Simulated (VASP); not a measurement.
# CaPb (P4/mmm) in VASP: single point with r2SCAN+D3(BJ)

Aim: the single point of CaPb with r2SCAN+D3(BJ).

All numbers are computed with VASP 6.6.1; they aren't measurements. Logs are shortened: lines on timing, memory, paths and dates and some standing lists are left out, and cuts for length are marked.

### Step 1. The structure

The structure is tetragonal, space group P4/mmm (No. 123). Conventional cell: a = 3.567 Å, b = 3.567 Å, c = 4.628 Å, α = 90.00°, β = 90.00°, γ = 90.00°. Around Ca (site symmetry 4/mmm) lie 8 Pb at 3.42 Å and 4 Ca at 3.57 Å. Pb (site symmetry 4/mmm) has 8 Ca at 3.42 Å and 4 Pb at 3.57 Å as nearest neighbours.

The cell comes from a database or a generator and needn't be the stable form of this composition.

### Step 2. Single point, r2SCAN+D3(BJ)

POSCAR reads:

```
CaPb
1.0
    3.5666360000      0.0000000000      0.0000000000
    0.0000000000      3.5666360000      0.0000000000
    0.0000000000      0.0000000000      4.6275120000
Ca Pb
1 1
Direct
    0.0000000000      0.0000000000      0.0000000000
    0.5000000000      0.5000000000      0.5000000000
```

INCAR.step1 reads:

```
ALGO = Normal ; EDIFF = 1E-4
ENCUT = 520 ; GGA = PE
ISMEAR = -1 ; LASPH = T
LCHARG = F ; LREAL = F
LWAVE = T ; NBANDS = 19
NELM = 60 ; PREC = Accurate
SIGMA = 0.1
```

INCAR.step2 reads:

```
ALGO = Normal ; EDIFF = 1E-7
ENCUT = 520 ; ISIF = 2
ISMEAR = -1 ; ISTART = 1
IVDW = 12 ; LASPH = T
LCHARG = T ; LELF = T
LMIXTAU = T ; LREAL = F
LVHAR = T ; LWAVE = F
METAGGA = R2SCAN ; NBANDS = 19
NELM = 60 ; PREC = Accurate
SIGMA = 0.1 ; VDW_A1 = 0.49484001
VDW_A2 = 5.73083694 ; VDW_S6 = 1.0
VDW_S8 = 0.78981345
```

KPOINTS reads:

```
k-points
0
Gamma
  7 7 5
```

Potentials or basis: VASP PAW PBE potentials, release 64 (Ca_sv, Pb_d).

Launch:

```
$ cat potpaw_PBE.64/Ca_sv/POTCAR potpaw_PBE.64/Pb_d/POTCAR > POTCAR
$ cp INCAR.step1 INCAR
$ mpirun -np 1 vasp_std > vasp.out
$ cp INCAR.step2 INCAR
$ mpirun -np 1 vasp_std > vasp.out
```

OUTCAR:

```text
EDIFF = 1E-7
   ENCUT = 520
   ISIF = 2
   ISMEAR = -1
   ISTART = 1
   IVDW = 12
   LASPH = T
   LREAL = F
   METAGGA = R2SCAN
   NELM = 60
   PREC = Accurate
 IVDW          = 12

 ion  position               nearest neighbor table
   1  0.000  0.000  0.000-   2 3.42   2 3.42   2 3.42   2 3.42   2 3.42   2 3.42   2 3.42   2 3.42

   2  0.500  0.500  0.500-   1 3.42   1 3.42   1 3.42   1 3.42   1 3.42   1 3.42   1 3.42   1 3.42

  LATTYP: Found a simple tetragonal cell.
 ALAT       =     3.5666360000
 C/A-ratio  =     1.2974444266

  Lattice vectors:

 A1 = (   3.5666360000,   0.0000000000,   0.0000000000)
 A2 = (   0.0000000000,   3.5666360000,   0.0000000000)
 A3 = (   0.0000000000,   0.0000000000,   4.6275120000)

Analysis of symmetry for initial positions (statically):
=====================================================================
 Subroutine PRICEL returns:
 Original cell was already a primitive cell.

 Routine SETGRP: Setting up the symmetry group for a
 simple tetragonal supercell.

 Subroutine GETGRP returns: Found 16 space group operations
 (whereof 16 operations were pure point group operations)
 out of a pool of 16 trial point group operations.

The static configuration has the point symmetry D_4h.

Analysis of symmetry for dynamics (positions and initial velocities):
=====================================================================
 Subroutine PRICEL returns:
 Original cell was already a primitive cell.

 Routine SETGRP: Setting up the symmetry group for a
 simple tetragonal supercell.

 Subroutine GETGRP returns: Found 16 space group operations
 (whereof 16 operations were pure point group operations)
 out of a pool of 16 trial point group operations.

The dynamic configuration has the point symmetry D_4h.

 Subroutine INISYM returns: Found 16 space group operations
 (whereof 16 operations are pure point group operations),
 and found     1 'primitive' translations

----------------------------------------------------------------------------------------

                                     Primitive cell

  volume of cell :      58.8661

  direct lattice vectors                    reciprocal lattice vectors
     3.566636000  0.000000000  0.000000000     0.280376242  0.000000000  0.000000000
     0.000000000  3.566636000  0.000000000     0.000000000  0.280376242  0.000000000
     0.000000000  0.000000000  4.627512000     0.000000000  0.000000000  0.216098845

  length of vectors
     3.566636000  3.566636000  4.627512000     0.280376242  0.280376242  0.216098845

  position of ions in fractional coordinates (direct lattice)
     0.000000000  0.000000000  0.000000000
     0.500000000  0.500000000  0.500000000

  ion indices of the primitive-cell ions
   primitive index   ion index
                 1           1
                 2           2

----------------------------------------------------------------------------------------

 KPOINTS: k-points

Automatic generation of k-mesh.
 Grid dimensions read from file:
 generate k-points for:    7    7    5

 Generating k-lattice:

  Cartesian coordinates                     Fractional coordinates (reciprocal lattice)
     0.040053749  0.000000000  0.000000000     0.142857143  0.000000000  0.000000000
     0.000000000  0.040053749  0.000000000     0.000000000  0.142857143  0.000000000
     0.000000000  0.000000000  0.043219769     0.000000000  0.000000000  0.200000000

  Length of vectors
     0.040053749  0.040053749  0.043219769

  Shift w.r.t. Gamma in fractional coordinates (k-lattice)
     0.000000000  0.000000000  0.000000000

 Subroutine IBZKPT returns following result:
 ===========================================

 Found     30 irreducible k-points:

 Following reciprocal coordinates:
            Coordinates               Weight
  0.000000  0.000000  0.000000      1.000000
  0.142857  0.000000  0.000000      4.000000
  0.285714  0.000000  0.000000      4.000000
  0.428571  0.000000  0.000000      4.000000
  0.142857  0.142857  0.000000      4.000000
  0.285714  0.142857  0.000000      8.000000
[... 16 lines left out ...]
  0.285714  0.000000  0.400000      8.000000
  0.428571  0.000000  0.400000      8.000000
 [... further k-points ...]
   k-points           NKPTS =     30   k-points in BZ     NKDIM =     30   number of bands    NBANDS=     19
   number of dos      NEDOS =    301   number of ions     NIONS =      2
   total plane-waves  NPLWV =  28224
   dimension x,y,z NGX =    28 NGY =   28 NGZ =   36
   dimension x,y,z NGXF=    56 NGYF=   56 NGZF=   72
   ions per type =               1   1
   NGX,Y,Z   is equivalent  to a cutoff of  13.05, 13.05, 12.93 a.u.
   NGXF,Y,Z  is equivalent  to a cutoff of  26.10, 26.10, 25.87 a.u.
 SYSTEM =  unknown system
   PREC   = accura    normal or accurate (medium, high low for compatibility)
   ISTART =      1    job   : 0-new  1-cont  2-samecut
   ICHARG =      0    charge: 1-file 2-atom 10-const
   ISPIN  =      1    spin polarized calculation?
   LNONCOLLINEAR =      F non collinear calculations
   LSORBIT =      F    spin-orbit coupling
   LASPH  =      T    aspherical Exc in radial PAW
   ENCUT  =  520.0 eV  38.22 Ry    6.18 a.u.   6.63  6.63  8.60*2*pi/ulx,y,z
   NELM   =     60;   NELMIN=  2; NELMDL=  0     # of ELM steps
   EDIFF  = 0.1E-06   stopping-criterion for ELM
   LREAL  =      F    real-space projection
   EDIFFG = 0.1E-05   stopping-criterion for IOM
   NSW    =      0    number of steps for IOM
   IBRION =     -1    ionic relax: 0-MD 1-quasi-New 2-CG
   NFREE  =      0    steps in history (QN), initial steepest desc. (CG)
   ISIF   =      2    stress and relaxation
   ISYM   =      2    0-nonsym 1-usesym 2-fastsym
   POTIM  = 0.5000    time-step for ionic-motion
   TEBEG  =    0.0;   TEEND  =   0.0 temperature during run
   PSTRESS=    0.0 pullay stress
   NELECT =      24.0000    total number of electrons
   NUPDOWN=      -1.0000    fix difference up-down
   EMIN   =  10.00;   EMAX   =-10.00  energy-range for DOS
   EFERMI =   0.00;   METHOD = LEGACY
   ISMEAR =    -1;   SIGMA  =   0.10  broadening in eV -4-tet -1-fermi 0-gaus
   EFERMI_NEDOS =   21; number of points for ismear=-14 and -15
   IALGO  =     38    algorithm
   IMIX   =      4    mixing-type and parameters
     AMIX     =   0.40;   BMIX     =  1.00
     AMIX_MAG =   1.60;   BMIX_MAG =  1.00
  volume/ion in A,a.u.               =      29.43       198.62
  Fermi-wavevector in a.u.,A,eV,Ry     =   1.213920  2.293977 20.049582  1.473603
  Thomas-Fermi vector in A             =   2.349357
   LORBIT       =      0    0 simple, 1 ext, 2 COOP (PROOUT), +10 PAW based schemes
   METAGGA = R2SCAN    functional components
   LHFCALC =     F    Hartree Fock is set to
   AEXX    =    0.0000 exact exchange contribution
   IVDW    =    12    specifies the selected vdW correction
   LEPSILON=     F    determine dielectric tensor
   LRPA    =     F    only Hartree local field effects (RPA)
 non-spin polarized calculation
  energy-cutoff  :      520.00
  volume of cell :       58.87
 maximum number of plane-waves:      1609
 NGX is ok and might be reduce to    28
   NGX = 13   NGY = 13   NGZ = 17

 number of electron      24.0000004 magnetization

 Free energy of the ion-electron system (eV)
  ---------------------------------------------------
  ext. energy  EPLUGINS =         0.00000000
  ---------------------------------------------------
  free energy    TOTEN  =       -64.63297948 eV

  energy without entropy =      -64.60463976  energy(sigma->0) =      -64.61880962

 E-fermi :   5.4488     XC(G=0): -10.2470

 val. band max:        5.4217585170   @ k =   0.2857   0.2857   0.0000
 cond. band min:       5.5592501729   @ k =   0.4286   0.2857   0.2000
 fundamental gap:      0.1374916559
 Fermi energy:         5.4488171189

 k-point     1 :       0.0000    0.0000    0.0000
  band No.  band energies     occupation
      1     -37.9530      2.00000
      2     -18.0603      2.00000
      3     -18.0262      2.00000
      4     -18.0262      2.00000
      5     -11.7797      2.00000
      6     -11.6000      2.00000
[... 11 lines left out ...]
     18       9.9030      0.00000
     19      10.2330      0.00000

 k-point     2 :       0.1429    0.0000    0.0000
  band No.  band energies     occupation
      1     -37.9501      2.00000
      2     -18.0635      2.00000
      3     -18.0566      2.00000
      4     -18.0231      2.00000
      5     -11.7490      2.00000
      6     -11.5824      2.00000
[... 11 lines left out ...]
     18      10.5652      0.00000
     19      11.0154      0.00000

 k-point     3 :       0.2857    0.0000    0.0000
  band No.  band energies     occupation
      1     -37.9436      2.00000
      2     -18.1464      2.00000
      3     -18.0484      2.00000
      4     -18.0162      2.00000
      5     -11.6992      2.00000
      6     -11.5776      2.00000
[... 11 lines left out ...]
     18      11.3426      0.00000
     19      11.4288      0.00000

 k-point     4 :       0.4286    0.0000    0.0000
  band No.  band energies     occupation
      1     -37.9384      2.00000
      2     -18.2118      2.00000
      3     -18.0418      2.00000
      4     -18.0107      2.00000
      5     -11.6755      2.00000
      6     -11.6022      2.00000
[... 11 lines left out ...]
     18      11.0513      0.00000
     19      12.4529      0.00000

 k-point     5 :       0.1429    0.1429    0.0000
  band No.  band energies     occupation
      1     -37.9472      2.00000
      2     -18.0626      2.00000
      3     -18.0571      2.00000
      4     -18.0527      2.00000
      5     -11.7129      2.00000
      6     -11.5707      2.00000
[... 11 lines left out ...]
     18      10.1496      0.00000
     19      11.9589      0.00000

 k-point     6 :       0.2857    0.1429    0.0000
  band No.  band energies     occupation
      1     -37.9408      2.00000
      2     -18.1415      2.00000
      3     -18.0514      2.00000
      4     -18.0439      2.00000
      5     -11.6531      2.00000
      6     -11.5957      2.00000
[... 11 lines left out ...]
     18      10.6592      0.00000
     19      12.1501      0.00000

 k-point     7 :       0.4286    0.1429    0.0000
  band No.  band energies     occupation
      1     -37.9356      2.00000
      2     -18.2058      2.00000
      3     -18.0449      2.00000
      4     -18.0368      2.00000
      5     -11.6282      2.00000
      6     -11.6225      2.00000
[... 11 lines left out ...]
     18      11.3354      0.00000
     19      11.7471      0.00000

 k-point     8 :       0.2857    0.2857    0.0000
  band No.  band energies     occupation
      1     -37.9345      2.00000
      2     -18.1343      2.00000
      3     -18.1259      2.00000
      4     -18.0338      2.00000
      5     -11.6360      2.00000
      6     -11.5785      2.00000
[... 256 lines left out ...]
 k-point    20 :       0.4286    0.4286    0.2000
  band No.  band energies     occupation
      1     -37.9243      2.00000
      2     -18.1825      2.00000
      3     -18.1812      2.00000
      4     -18.0223      2.00000
      5     -11.6986      2.00000
      6     -11.6049      2.00000
[... 11 lines left out ...]
     18      10.7660      0.00000
     19      11.6516      0.00000

 k-point    21 :       0.0000    0.0000    0.4000
  band No.  band energies     occupation
      1     -37.9524      2.00000
      2     -18.0817      2.00000
      3     -18.0270      2.00000
      4     -18.0270      2.00000
      5     -11.7782      2.00000
      6     -11.5774      2.00000
[... 11 lines left out ...]
     18      12.1810      0.00000
     19      12.7709      0.00000

 k-point    22 :       0.1429    0.0000    0.4000
  band No.  band energies     occupation
      1     -37.9496      2.00000
      2     -18.0758      2.00000
      3     -18.0628      2.00000
      4     -18.0234      2.00000
      5     -11.7478      2.00000
      6     -11.5604      2.00000
[... 11 lines left out ...]
     18      12.1626      0.00000
     19      13.4167      0.00000

 k-point    23 :       0.2857    0.0000    0.4000
  band No.  band energies     occupation
      1     -37.9432      2.00000
      2     -18.1427      2.00000
      3     -18.0623      2.00000
      4     -18.0154      2.00000
      5     -11.6966      2.00000
      6     -11.5874      2.00000
[... 11 lines left out ...]
     18      11.7864      0.00000
     19      11.9232      0.00000

 k-point    24 :       0.4286    0.0000    0.4000
  band No.  band energies     occupation
      1     -37.9380      2.00000
      2     -18.2057      2.00000
      3     -18.0515      2.00000
      4     -18.0090      2.00000
      5     -11.6712      2.00000
      6     -11.6223      2.00000
[... 11 lines left out ...]
     18      11.4515      0.00000
     19      11.4566      0.00000

 [... further k-points ...]

------------------------ aborting loop because EDIFF is reached ----------------------------------------

 Edisp (eV)   -0.35241

 E8    (eV) :    -0.1451

  FORCE on cell =-STRESS in cart. coord.  units (eV):
  Direction    XX          YY          ZZ          XY          YZ          ZX
  --------------------------------------------------------------------------------------
  -------------------------------------------------------------------------------------
  Total      -0.18123    -0.18123    -0.54720     0.00000    -0.00000    -0.00000
  in kB      -4.93258    -4.93258   -14.89338     0.00000    -0.00000    -0.00000
  external pressure =       -8.25 kB  Pullay stress =        0.00 kB

 VOLUME and BASIS-vectors are now :
 -----------------------------------------------------------------------------
  energy-cutoff  :      520.00
  volume of cell :       58.87
      direct lattice vectors                 reciprocal lattice vectors
     3.566636000  0.000000000  0.000000000     0.280376242  0.000000000  0.000000000
     0.000000000  3.566636000  0.000000000     0.000000000  0.280376242  0.000000000
     0.000000000  0.000000000  4.627512000     0.000000000  0.000000000  0.216098845

 POSITION                                       TOTAL-FORCE (eV/Angst)
 -----------------------------------------------------------------------------------
      0.00000      0.00000      0.00000         0.000000      0.000000      0.000000
      1.78332      1.78332      2.31376         0.000000      0.000000      0.000000
 -----------------------------------------------------------------------------------
    total drift:                                0.000000      0.000000      0.000000

  FREE ENERGIE OF THE ION-ELECTRON SYSTEM (eV)
  ---------------------------------------------------
  free  energy   TOTEN  =       -64.9853922221 eV

  energy  without entropy=      -64.9570525027  energy(sigma->0) =      -64.97122236
```

Wall time 84 s (1 thread of Intel Xeon Platinum 8488C (Sapphire Rapids), shared host); peak memory 0.2 GiB.

What came out:

| Quantity | Value |
| --- | --- |
| Free energy | -64.9854 eV |
| Pressure | -0.8 GPa |
| Band gap on the k mesh | none (metal or under the smearing width) |
| Dispersion energy per atom | -0.176 eV |

Levels at points of the mesh, in eV from the Fermi level:
| k point | band 8 | band 9 | band 10 | band 11 | band 12 | band 13 | band 14 | band 15 | band 16 | band 17 |
| --- | --- | --- | --- | --- | --- | --- | --- | --- | --- | --- |
| (0.00, 0.00, 0.00) | -16.97 | -16.97 | -10.42 | -0.78 | 0.27 | 1.50 | 3.57 | 3.57 | 4.14 | 4.14 |

Caveat: three body term missing; the PAW data sets were made with another functional, which shifts forces and pressure a little; pairwise dispersion overbinds metals, which lowers pressure and volume. Spin-orbit coupling is left out, which matters for the levels of Pb.
